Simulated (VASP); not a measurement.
# ZnTePbO with BLYP: from relaxation to properties, part 2 of 4

Wanted: the relaxed cell of ZnTePbO and its properties. The cell is invented: it takes the structure of a Materials Project entry for ZnCdTe2 (space group 160 there), with some of its atoms replaced by other elements, volume scaled by an estimate. It may not be a known or stable phase.

VASP 6.6.1; BLYP; plane waves and PAW (Pb_d, Te, Zn, O); invented cell.

So far, gap on the k-mesh (eV): step 2 (rough relaxation of the start cell) 1.38. The relaxed cell has a = 4.337, c = 20.292 Å (conventional setting).

### 3. Relaxing cell and atoms (BLYP)

Properties are meant for the cell that this level of theory prefers, so cell and atoms are relaxed first (ISIF = 3) until forces and stress are small; EDIFFG sets the threshold.

INCAR reads:

```
SYSTEM = ZnTePbO
PREC = Accurate
ENCUT = 520
EDIFF = 1E-06
NELM = 100
ISMEAR = -1
SIGMA = 0.05
LREAL = .FALSE.
ALGO = Normal
GGA = B5
ALDAX = 1
AGGAX = 1
AGGAC = 1
ALDAC = 0
NBANDS = 25
LORBIT = 11
LWAVE = .FALSE.
LCHARG = .FALSE.
KPAR = 2
IBRION = 2
NSW = 60
ISIF = 3
EDIFFG = -0.01
```

POSCAR reads:

```
ZnTePbO
1.0
    2.1684166011      1.2519359251      6.7639421288
   -2.1684166011      1.2519359251      6.7639421288
    0.0000000000     -2.5038718503      6.7639421288
Pb Te Zn O
1 1 1 1
Direct
    0.0243179442      0.0243179442      0.0243179442
    0.8640905081      0.8640905081      0.8640905081
    0.4802301771      0.4802301771      0.4802301771
    0.3813613705      0.3813613705      0.3813613705
```

KPOINTS reads:

```
Automatic mesh
0
Gamma
6 6 6
0 0 0
```

PAW data sets: Pb_d, Te, Zn and O (PBE family, release 64).

The run is started by

```
$ mpirun -np 2 vasp_std
```

The log of the run:

```text
[banner, memory and clock lines left out]
running    2 mpi-ranks, on    1 nodes
 distrk:  each k-point on    1 cores,    2 groups
 distr:  one band on    1 cores,    1 groups

 POSCAR found type information on POSCAR PbTeZnO
 POSCAR found :  4 types and       4 ions
 [... a notice as in an earlier step ...]

 LDA part: xc-table for (Slater(with rela. corr.)+VWN5), standard interpolation
 POSCAR, INCAR and KPOINTS ok, starting setup
 FFT: planning ... GRIDC
 FFT: planning ... GRID_SOFT
 FFT: planning ... GRID
 WAVECAR not read
 entering main loop
       N       E                     dE             d eps       ncg     rms          rms(c)
DAV:   1     0.322654153912E+03    0.32265E+03   -0.16952E+04  1600   0.162E+03
DAV:   2     0.240309153505E+02   -0.29862E+03   -0.29021E+03  1626   0.384E+02
DAV:   3    -0.156891618805E+02   -0.39720E+02   -0.39173E+02  2177   0.141E+02
DAV:   4    -0.171624012368E+02   -0.14732E+01   -0.14695E+01  1757   0.305E+01
DAV:   5    -0.172055219517E+02   -0.43121E-01   -0.43111E-01  2216   0.536E+00    0.109E+01
DAV:   6    -0.141584208837E+02    0.30471E+01   -0.13592E+01  2481   0.575E+01    0.660E+00
DAV:   7    -0.139349849503E+02    0.22344E+00   -0.43296E+00  1621   0.132E+01    0.321E+00
DAV:   8    -0.139295255888E+02    0.54594E-02   -0.85331E-01  1700   0.580E+00    0.134E+00
DAV:   9    -0.139195842874E+02    0.99413E-02   -0.77561E-02  2223   0.301E+00    0.485E-01
DAV:  10    -0.139215783834E+02   -0.19941E-02   -0.24407E-02  2094   0.161E+00    0.271E-01
DAV:  11    -0.139207808024E+02    0.79758E-03   -0.47430E-03  2375   0.572E-01    0.851E-02
DAV:  12    -0.139209399805E+02   -0.15918E-03   -0.16665E-03  1646   0.232E-01    0.663E-02
DAV:  13    -0.139209111617E+02    0.28819E-04   -0.62927E-05  2329   0.608E-02    0.433E-02
DAV:  14    -0.139208990116E+02    0.12150E-04   -0.47457E-05  1777   0.479E-02    0.150E-02
DAV:  15    -0.139208976922E+02    0.13194E-05   -0.86565E-06  2077   0.210E-02    0.383E-03
DAV:  16    -0.139208976358E+02    0.56436E-07   -0.93512E-07   838   0.593E-03
   1 F= -.13920898E+02 E0= -.13920898E+02  d E =-.139209E+02
 curvature:   0.00 expect dE= 0.000E+00 dE for cont linesearch  0.000E+00
 trial: gam= 0.00000 g(F)=  0.212E-04 g(S)=  0.239E-04 ort = 0.000E+00 (trialstep = 0.100E+01)
 search vector abs. value=  0.451E-04
 bond charge predicted
       N       E                     dE             d eps       ncg     rms          rms(c)
DAV:   1    -0.139212011099E+02   -0.30342E-03   -0.12189E-02  1784   0.137E+00    0.116E-01
DAV:   2    -0.139209777656E+02    0.22334E-03   -0.14576E-03  1921   0.529E-01    0.451E-02
DAV:   3    -0.139209397130E+02    0.38053E-04   -0.15851E-04  2415   0.162E-01    0.248E-02
DAV:   4    -0.139209294788E+02    0.10234E-04   -0.38138E-05  1908   0.594E-02    0.928E-03
DAV:   5    -0.139209279592E+02    0.15195E-05   -0.34814E-06  1686   0.208E-02    0.465E-03
DAV:   6    -0.139209272205E+02    0.73870E-06   -0.89196E-07   820   0.106E-02
   2 F= -.13920927E+02 E0= -.13920927E+02  d E =-.295848E-04
 trial-energy change:   -0.000030  1 .order   -0.000024   -0.000045   -0.000003
 step:   1.0446(harm=  1.0803)  dis= 0.00053  next Energy=   -13.920927 (dE=-0.297E-04)
 reached required accuracy - stopping structural energy minimisation
```

Run time: 5.2 min. Hardware: 2 MPI ranks of Intel Xeon Platinum 8488C (Sapphire Rapids), shared host; peak memory 0.89 GiB.

From OUTCAR (step 3):

```text
  LATTYP: Found a trigonal (rhomboedric) cell.
 ALAT       =     7.2125090806
 COS(alpha) =     0.8192231956

The static configuration has the point symmetry C_3v.

 Found     32 irreducible k-points:

   k-points           NKPTS =     32   k-points in BZ     NKDIM =     32   number of bands    NBANDS=     25

   dimension x,y,z NGX =    54 NGY =   54 NGZ =   54
   dimension x,y,z NGXF=   108 NGYF=  108 NGZF=  108

   ENCUT  =  520.0 eV  38.22 Ry    6.18 a.u.  13.41 13.41 13.41*2*pi/ulx,y,z

   NELECT =      38.0000    total number of electrons

 E-fermi :   4.0712

 k-point     1 :       0.0000    0.0000    0.0000
  band No.  band energies     occupation
    ...
     15       0.9234      2.00000
     16       0.9234      2.00000
     17       2.2193      2.00000
     18       3.3679      2.00000
     19       3.3679      2.00000
     20       5.5254      0.00000
     21       7.0134      0.00000
     22       7.3502      0.00000
     23       7.3502      0.00000
     24       8.6974      0.00000
    ...

 k-point     2 :       0.1667   -0.0000   -0.0000
  band No.  band energies     occupation
    ...
     15       0.7793      2.00000
     16       1.0158      2.00000
     17       2.0635      2.00000
     18       2.2631      2.00000
     19       3.0579      2.00000
     20       6.2710      0.00000
     21       6.6176      0.00000
     22       7.0999      0.00000
     23       7.5246      0.00000
     24       8.6693      0.00000
    ...

  Total       -0.0097248     -0.0097248     -0.0058561      0.0000000      0.0000000      0.0000000
  in kB       -0.1413011     -0.1413011     -0.0850893      0.0000000      0.0000000      0.0000000
  external PRESSURE =      -0.1225639 kB  Pullay stress =       0.0000000 kB

  energy-cutoff  :      520.00
  volume of cell :      110.27
      direct lattice vectors                 reciprocal lattice vectors
     2.168847255  1.252184563  6.767036444     0.230537212  0.133100720  0.049258392
    -2.168847255  1.252184563  6.767036444    -0.230537212  0.133100720  0.049258392
     0.000000000 -2.504369126  6.767036444     0.000000000 -0.266201440  0.049258392

 POSITION                                       TOTAL-FORCE (eV/Angst)
 -----------------------------------------------------------------------------------
      0.00000     -0.00000      0.49419         0.000000     -0.000000      0.007667
      0.00000     -0.00000     17.54241         0.000000     -0.000000      0.004552
      0.00000     -0.00000      9.74903         0.000000      0.000000     -0.008786
      0.00000     -0.00000      7.74131         0.000000      0.000000     -0.003433
 -----------------------------------------------------------------------------------
    total drift:                                0.000000     -0.000000      0.001414

  FREE ENERGIE OF THE ION-ELECTRON SYSTEM (eV)
  ---------------------------------------------------
  free  energy   TOTEN  =       -13.9209272205 eV

  energy  without entropy=      -13.9209271481  energy(sigma->0) =      -13.92092718

 total charge
# of ion       s       p       d       tot
------------------------------------------
    1        1.482   0.453   9.840  11.775
    2        1.369   2.059   0.019   3.446
    3        0.536   0.413   9.795  10.744
    4        1.571   3.320   0.000   4.891
--------------------------------------------------
tot          4.958   6.244  19.653  30.856

[... 2 parts as in an earlier step ...]

[... 7 further parts left out ...]
```

CONTCAR:

```
ZnTePbO
   1.00000000000000
     2.1688472545747137    1.2521845630095250    6.7670364439648099
    -2.1688472545747137    1.2521845630095250    6.7670364439648099
     0.0000000000000000   -2.5043691261191152    6.7670364439648178
  Pb              Te              Zn              O
     1     1     1     1
Direct
     0.0243430257947285    0.0243430257947285    0.0243430257947285
     0.8641109757063862    0.8641109757063862    0.8641109757063862
     0.4802215922075440    0.4802215922075440    0.4802215922075440
     0.3813244061913395    0.3813244061913395    0.3813244061913395
```

Little changed from the start: no atom moved by 0.005 Å and no cell edge by 0.1 %.

Numbers from this step:

```
irreducible k-points            : 32
free energy (TOTEN)             : -13.92 eV
Fermi energy                    : 4.071 eV
pressure                        : -0.01226 GPa
conduction bottom at k          : 0.5, 0.5, 0
least direct gap at k           : 0.5, 0.5, 0.5
SCF cycles over all ionic steps : 22
gap on the k-mesh               : 1.428 eV
least direct gap on the k-mesh  : 1.779 eV
```

It ends with a largest force of 0.009 eV/Å and a pressure of -0.01 GPa.

### 4. Density, ELF and potential (BLYP)

A single point on the relaxed cell gives a clean self-consistent state, with density, ELF and potential written out.

INCAR, as its differences from that of step 3:

```diff
@@ -17,7 +17,5 @@
 LWAVE = .FALSE.
-LCHARG = .FALSE.
-KPAR = 2
-IBRION = 2
-NSW = 60
-ISIF = 3
-EDIFFG = -0.01
+LCHARG = .TRUE.
+ISIF = 2
+LELF = .TRUE.
+LVHAR = .TRUE.
```

POSCAR reads:

```
ZnTePbO
1.0
    2.1688472546      1.2521845630      6.7670364440
   -2.1688472546      1.2521845630      6.7670364440
    0.0000000000     -2.5043691261      6.7670364440
Pb Te Zn O
1 1 1 1
Direct
    0.0243430258      0.0243430258      0.0243430258
    0.8641109757      0.8641109757      0.8641109757
    0.4802215922      0.4802215922      0.4802215922
    0.3813244062      0.3813244062      0.3813244062
```

KPOINTS is that of step 3.

The run is started by

```
$ mpirun -np 2 vasp_std
```

The log of the run:

```text
[banner, memory and clock lines left out]
running    2 mpi-ranks, on    1 nodes
 distrk:  each k-point on    2 cores,    1 groups
 distr:  one band on    1 cores,    2 groups

 POSCAR found type information on POSCAR PbTeZnO
 POSCAR found :  4 types and       4 ions
 [... a notice as in an earlier step ...]

 LDA part: xc-table for (Slater(with rela. corr.)+VWN5), standard interpolation
|                                                                             |
|           W    W    AA    RRRRR   N    N  II  N    N   GGGG   !!!           |
|           W    W   A  A   R    R  NN   N  II  NN   N  G    G  !!!           |
|           W    W  A    A  R    R  N N  N  II  N N  N  G       !!!           |
|           W WW W  AAAAAA  RRRRR   N  N N  II  N  N N  G  GGG   !            |
|           WW  WW  A    A  R   R   N   NN  II  N   NN  G    G                |
|           W    W  A    A  R    R  N    N  II  N    N   GGGG   !!!           |
|                                                                             |
|     The number of bands has been changed from the values supplied in        |
|     The orbitals not found in the WAVECAR file will be initialized with     |
|     random numbers, which is usually adequate. For correlated               |
|     calculations, however, you should redo the groundstate calculation.     |
|     I found NBANDS = 25. Now, NBANDS = 26.                                  |
|                                                                             |

 POSCAR, INCAR and KPOINTS ok, starting setup
 FFT: planning ... GRIDC
 FFT: planning ... GRID_SOFT
 FFT: planning ... GRID
 WAVECAR not read
 entering main loop
       N       E                     dE             d eps       ncg     rms          rms(c)
DAV:   1     0.329623508787E+03    0.32962E+03   -0.17047E+04  1664   0.156E+03
DAV:   2     0.245135702223E+02   -0.30511E+03   -0.29415E+03  1704   0.375E+02
DAV:   3    -0.155489085451E+02   -0.40062E+02   -0.39419E+02  2222   0.140E+02
DAV:   4    -0.171556866138E+02   -0.16068E+01   -0.16010E+01  1844   0.304E+01
DAV:   5    -0.172055805249E+02   -0.49894E-01   -0.49879E-01  2140   0.574E+00    0.108E+01
DAV:   6    -0.141727438348E+02    0.30328E+01   -0.12736E+01  2568   0.552E+01    0.663E+00
DAV:   7    -0.139361096579E+02    0.23663E+00   -0.42763E+00  1690   0.128E+01    0.318E+00
DAV:   8    -0.139270123277E+02    0.90973E-02   -0.80630E-01  1782   0.550E+00    0.131E+00
DAV:   9    -0.139197905255E+02    0.72218E-02   -0.65278E-02  2142   0.269E+00    0.477E-01
DAV:  10    -0.139215454129E+02   -0.17549E-02   -0.22486E-02  2150   0.153E+00    0.262E-01
DAV:  11    -0.139208563995E+02    0.68901E-03   -0.41914E-03  2352   0.509E-01    0.791E-02
DAV:  12    -0.139209859222E+02   -0.12952E-03   -0.12813E-03  1738   0.207E-01    0.554E-02
DAV:  13    -0.139209759186E+02    0.10004E-04   -0.39704E-05  2184   0.557E-02    0.404E-02
DAV:  14    -0.139209656488E+02    0.10270E-04   -0.22954E-05  2066   0.394E-02    0.185E-02
DAV:  15    -0.139209629324E+02    0.27164E-05   -0.18342E-05  2130   0.289E-02    0.131E-03
DAV:  16    -0.139209630359E+02   -0.10348E-06   -0.56987E-07   890   0.677E-03
   1 F= -.13920963E+02 E0= -.13920963E+02  d E =-.723904E-07
```

Run time: 3.4 min. Hardware: 2 MPI ranks; peak memory 0.65 GiB.

Parts of OUTCAR (step 4):

```text
  LATTYP: Found a trigonal (rhomboedric) cell.
 ALAT       =     7.2155836097
 COS(alpha) =     0.8193054678

The static configuration has the point symmetry C_3v.

 Found     32 irreducible k-points:

   k-points           NKPTS =     32   k-points in BZ     NKDIM =     32   number of bands    NBANDS=     26

   ENCUT  =  520.0 eV  38.22 Ry    6.18 a.u.  13.42 13.42 13.42*2*pi/ulx,y,z

   NELECT =      38.0000    total number of electrons

 E-fermi :   4.0712

 k-point     1 :       0.0000    0.0000    0.0000
  band No.  band energies     occupation
    ...
     15       0.9238      2.00000
     16       0.9238      2.00000
     17       2.2195      2.00000
     18       3.3679      2.00000
     19       3.3679      2.00000
     20       5.5254      0.00000
     21       7.0134      0.00000
     22       7.3503      0.00000
     23       7.3503      0.00000
     24       8.6974      0.00000
    ...

 k-point     2 :       0.1667    0.0000   -0.0000
  band No.  band energies     occupation
    ...
     15       0.7796      2.00000
     16       1.0161      2.00000
     17       2.0636      2.00000
     18       2.2632      2.00000
     19       3.0579      2.00000
     20       6.2710      0.00000
     21       6.6176      0.00000
     22       7.0999      0.00000
     23       7.5248      0.00000
     24       8.6693      0.00000
    ...

  Total       -0.0046515     -0.0046515     -0.0026072      0.0000000      0.0000000      0.0000000
  in kB       -0.0675854     -0.0675854     -0.0378820      0.0000000      0.0000000      0.0000000
  external PRESSURE =      -0.0576842 kB  Pullay stress =       0.0000000 kB

 POSITION                                       TOTAL-FORCE (eV/Angst)
 -----------------------------------------------------------------------------------
      0.00000     -0.00000      0.49419         0.000000     -0.000000      0.008022
      0.00000     -0.00000     17.54241         0.000000     -0.000000      0.004494
      0.00000     -0.00000      9.74903         0.000000      0.000000     -0.009050
      0.00000     -0.00000      7.74131         0.000000      0.000000     -0.003465
 -----------------------------------------------------------------------------------
    total drift:                                0.000000     -0.000000      0.001832

  FREE ENERGIE OF THE ION-ELECTRON SYSTEM (eV)
  ---------------------------------------------------
  free  energy   TOTEN  =       -13.9209630359 eV

  energy  without entropy=      -13.9209629635  energy(sigma->0) =      -13.92096300

[... 5 parts as in an earlier step ...]

[... 6 further parts left out ...]
```

This step gave:

| Item | Value |
| --- | --- |
| SCF cycles | 16 |
| bands | 26 |
| pressure | -0.005768 GPa |

Valence electrons inside each PAW sphere by angular momentum. Sphere charges, by row:

| atom | s (e) | p (e) | d (e) | tot (e) |
| --- | --- | --- | --- | --- |
| Pb1 | 1.482 | 0.453 | 9.84 | 11.78 |
| Te2 | 1.369 | 2.059 | 0.019 | 3.446 |
| Zn3 | 0.536 | 0.413 | 9.795 | 10.74 |
| O4 | 1.571 | 3.32 | 0 | 4.891 |

ELF in the ac plane of the conventional cell at fractional y = 0.000, with atoms of Pb and Te and Zn and O within 0.2 Å of it. It is the smooth field of the valence electrons, not physical close to the nuclei.

Ten even steps from '_' (0.00) to '@' (0.85), each cell a mean:
```
--::==++::..::::....--++--::
==++==--....::::....::==++++
::....__............____..::
____..::--==++++++==--..____
____..==**%%@@@@%%##++::____
______::++##%%%%##**==..____
________..::::::::....______
----..____..::--::..__..::--
%%@@%%==..::====--..::**%%%%
##%%%%==....::::....::**%%%%
::::::................::::::
____..::--++****++==::::..__
::::::--**%%%%%%%%##++--::::
......--++####%%##**==::....
________..::::::::....______
________............________
______......::::......______
__________..........________
----::................::----
@@@@@@%%++--::::::==**%%@@@@
**%%@@@@%%++::..--##@@@@@@##
@@@@@@@@##==..__::++%%@@@@@@
****++==::..______..--==++**
======--::________..::======
```
Columns run along a (4.3 Å), rows up along c (20.3 Å), edges of the conventional cell, whose origin can differ from the input's. Atoms in or near the plane, at fractional coordinates: Pb at (0.00, 0.98), Te at (0.00, 0.14), Zn at (0.00, 0.52), O at (0.00, 0.62).

Valence density in the ac plane of the conventional cell at fractional y = 0.000, with atoms of Pb and Te and Zn and O within 0.2 Å of it. It is the smooth field of the valence electrons, not physical close to the nuclei.

Ten steps, logarithmic in the rise over the least value, from '_' (0 e/Å³) to '@' (14 e/Å³), each cell a mean:
```
%%##**==::::::::::::--++##%%
++++==--::::::::::::::--==++
::::::::::::::::::::::::::::
::::::::::::----::::::::::::
::::::::::--------::::::::::
::::::::::::::::::::::::::::
::::::::::::::::::::::::::::
::::::::::::::::::::::::::::
##**==--::::::::::::::--++**
##**==--::::::::::::::--++##
**++--::::::::::::::::::==++
@@%%++--::::::::::::::==##@@
====--::::::------::::::--==
::::::::::::::::::::::::::::
::::::::::::::::::::::::::::
..::::::::::::::::::::::::::
::::::::::::----::::::::::::
::::::::::::::::::::::::::::
::::::::::::::::::::::::::::
--------::::::::::::::------
__::------::::::::::------..
--------::::::::::::::------
--::::::::::::::::::::::::--
++++==--::::::::::::::--==++
```
Columns run along a (4.3 Å), rows up along c (20.3 Å), edges of the conventional cell, whose origin can differ from the input's. Atoms in or near the plane, at fractional coordinates: Pb at (0.00, 0.98), Te at (0.00, 0.14), Zn at (0.00, 0.52), O at (0.00, 0.62).

Electrostatic potential energy in the ac plane of the conventional cell at fractional y = 0.000, with atoms of Pb and Te and Zn and O within 0.2 Å of it. With pseudopotentials it is smooth inside the atoms' cores, unlike the true potential.

Ten even steps from '0' (-67 eV) to '9' (4 eV), each cell a mean:
```
00269999998400
45789999999864
99999999999999
99999999999999
99999999999999
99999999999999
99999999999999
99999999999999
56999998999985
45999999999974
88899999999988
88789999999888
88999999999988
99999999999999
99999999999999
99999999999999
99999999999999
99999999999999
99999999999999
56899999999875
00179999998400
23689999999753
99999999999999
45789999999864
```
Columns run along a (4.3 Å; values clipped at the 3rd and 97th percentile), rows up along c (20.3 Å), edges of the conventional cell, whose origin can differ from the input's. Atoms in or near the plane, at fractional coordinates: Pb at (0.00, 0.98), Te at (0.00, 0.14), Zn at (0.00, 0.52), O at (0.00, 0.62).

In this run the pressure is -0.01 GPa, small enough to go on.

(Part 2 of 4 ends here.)

[Lines on the potential files, build, host, timing and source positions are cut from VASP's logs without a mark.]

[Logs are printed without paths, hosts, clocks, repeated set-up lines and the standing remarks that a program may print on its own settings, such as how far it seeks lower states.]

[Hosts, paths, dates, database ids (printed as entryN), source tags and the programs' standing remarks are cut or masked in the printed files.]

[A measured line is paired with the nearest computed mode of its activity, which favours agreement.]

[In band tables of VASP the shares of atoms and orbitals are scaled to a sum of 1 inside the atoms' spheres.]
